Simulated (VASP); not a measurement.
Something may be wrong with this VASP 6.6.1 calculation of CoMo.

run.py

```python
from ase.calculators.vasp import Vasp
from ase.filters import FrechetCellFilter
from ase.io import read
from ase.optimize import BFGS

atoms = read('CoMo.cif', primitive_cell=True, subtrans_included=False)
calc = Vasp(
    directory='calc',
    xc='optb86b-vdw',
    pp='PBE',
    setups='recommended',
    prec='Low',
    encut=250,
    ediff=1e-07,
    ismear=1,
    sigma=0.2,
    lreal=False,
    lasph=True,
    nelm=66,
    algo='Fast',
    isif=2,
    lwave=False,
    lcharg=False,
    ispin=2,
    lorbit=11,
    lmaxmix=4,
    ldautype=2,
    ldauprint=1,
    ldau_luj={'Co': {'L': 2, 'U': 3.5, 'J': 0}, 'Mo': {'L': 2, 'U': 4.5, 'J': 0}},
    kpts=[11, 11, 7],
    gamma=True,
    magmom=[0.0, 0.0],
)
atoms.calc = calc
opt = BFGS(FrechetCellFilter(atoms), trajectory='relax.traj')
converged = opt.run(fmax=0.01, steps=30)
print('converged:', converged)

print('energy (eV):', atoms.get_potential_energy())
print('free energy (eV):', atoms.get_potential_energy(force_consistent=True))
print('forces (eV/A):')
print(atoms.get_forces())
print('stress (eV/A^3, Voigt):', atoms.get_stress())
print('Fermi level (eV):', calc.get_fermi_level())
print('moment (muB):', atoms.get_magnetic_moment())
print('site moments (muB):', atoms.get_magnetic_moments())
print('cell (A, degrees):', atoms.cell.cellpar())
print('volume (A^3):', atoms.get_volume())
print('scaled positions:')
print(atoms.get_scaled_positions())
```

Contents of CoMo.cif:

```cif
data_CoMo
_cell_length_a 2.76495714
_cell_length_b 2.76495714
_cell_length_c 4.29233169
_cell_angle_alpha 90.00000000
_cell_angle_beta 90.00000000
_cell_angle_gamma 120.00000000
_space_group_name_H-M_alt 'P-6m2'
_space_group_name_Hall 'P -6 2'
_space_group_IT_number 187
loop_
_space_group_symop_operation_xyz
'x,y,z'
'-x+y,-x,-z'
'-y,x-y,z'
'x,y,-z'
'-x+y,-x,z'
'-y,x-y,-z'
'-y,-x,-z'
'x,x-y,z'
'-x+y,y,-z'
'-y,-x,z'
'x,x-y,-z'
'-x+y,y,z'
loop_
_atom_site_label
_atom_site_type_symbol
_atom_site_symmetry_multiplicity
_atom_site_Wyckoff_symbol
_atom_site_fract_x
_atom_site_fract_y
_atom_site_fract_z
_atom_site_occupancy
Mo1 Mo 1 a 0.0000000000 0.0000000000 0.0000000000 1
Co1 Co 1 d 0.3333333333 0.6666666667 0.5000000000 1
```

Potentials or basis: VASP PAW PBE potentials, release 64 (Mo_sv, Co).

Run with:

```console
$ python run.py
```

Output:

```text
<dir> UserWarning: vdW has been enabled, however no location for the vdw_kernel.bindat file has been specified. Set ASE_VASP_VDW environment variable to copy the vdW kernel.
  warnings.warn(
      Step     Time          Energy          fmax
BFGS:    0 --:--:--       -3.612279        2.200207
BFGS:    1 --:--:--       -3.713040        1.472006
BFGS:    2 --:--:--       -3.708146        0.256762
BFGS:    3 --:--:--       -3.721888        0.107104
BFGS:    4 --:--:--       -3.721341        0.098262
BFGS:    5 --:--:--       -3.718560        0.101689
BFGS:    6 --:--:--       -3.721609        0.020950
BFGS:    7 --:--:--       -3.722421        0.005431
converged: True
energy (eV): -3.72214358
free energy (eV): -3.72242094
forces (eV/A):
[[ 0.  0. -0.]
 [-0. -0.  0.]]
stress (eV/A^3, Voigt): [ 0.00023522  0.00023522  0.00042834  0.         -0.         -0.        ]
Fermi level (eV): 11.85898064
moment (muB): -6.08e-05
site moments (muB): [ 0. -0.]
cell (A, degrees): [  2.67403162   2.67403162   4.09473035  90.          90.
 120.        ]
volume (A^3): 25.35648309763796
scaled positions:
[[0.         0.         0.        ]
 [0.33333333 0.66666667 0.5       ]]
```

OUTCAR:

```text
ENCUT = 250.000000
[... 1217 lines left out ...]
--------------------------------------------------
tot          0.000   0.000  -0.000  -0.000
```

Q: How did it end, and where is the flaw?

A: The run converged. The input holds a flaw that was put in on purpose: cell relaxed at a low cutoff (ENCUT = 250; PREC = Low). The program doesn't stop on it, so the numbers can't be trusted though the run ends normally.

The optB86b-vdW+U cell relaxation behind this (2 atoms in its input) took 2.4 min on one MPI rank of Intel Xeon Platinum 8375C (Ice Lake). The host was shared with other jobs, which can slow a run.
